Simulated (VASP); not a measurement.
Y3Sn:

```
CELL_PARAMETERS angstrom
0.00000 3.84606 3.84606
3.84606 0.00000 3.84606
3.84606 3.84606 0.00000
ATOMIC_POSITIONS crystal
Sn 0.50000 0.50000 0.50000
Y 0.75000 0.75000 0.75000
Y 0.25000 0.25000 0.25000
Y 0.00000 0.00000 0.00000
```

The cell comes from a database or a generator and needn't be the stable form of this composition.

```yaml
Program: VASP 6.6.1
Task: single point
Functional: PBE
Potentials_or_basis: VASP PAW PBE potentials, release 64 (Sn_d, Y_sv)
Cutoff: 520 eV
k_mesh: 6 × 6 × 6
Occupations: fermi-dirac, width 0.05 eV
Spin: no spin polarisation
```

On this cell: pressure -0.4 GPa; largest force zero by symmetry; band gap on the k mesh none (metal or under the smearing width).

The same run follows on a disturbed copy (atoms moved at random, drawn with an rms of 0.05 Å):

```
CELL_PARAMETERS angstrom
0.00000 3.84606 3.84606
3.84606 0.00000 3.84606
3.84606 3.84606 0.00000
ATOMIC_POSITIONS crystal
Sn 0.49970 0.48848 0.51029
Y 0.74433 0.75268 0.75791
Y 0.25298 0.25161 0.23841
Y 0.99790 0.00420 0.98543
```

Task: What changes?

Result: The energy (extrapolated to zero smearing) moves by +5.6 meV/atom; pressure -0.3 GPa; largest force 0.270 eV/Å; band gap on the k mesh none (metal or under the smearing width).

Forces in eV/Å, atoms in the order of the input:
```
Sn   0.008 -0.193  0.189
Y   -0.209 -0.045 -0.041
Y    0.088  0.095 -0.136
Y    0.113  0.143 -0.012
```

Stress tensor (GPa, compression positive):
```
-0.31  0.01  0.03
 0.01 -0.33  0.05
 0.03  0.05 -0.28
```

Time and hardware: of two timed runs behind this (PBE single point; inputs of 4 atoms), the shorter took 57 s of wall time and the longer 5.6 min, on one MPI rank of AMD EPYC 9R45 (Zen 5). Launch command: `mpirun -np 1 vasp_std > vasp.out`. The hosts were shared with other jobs.
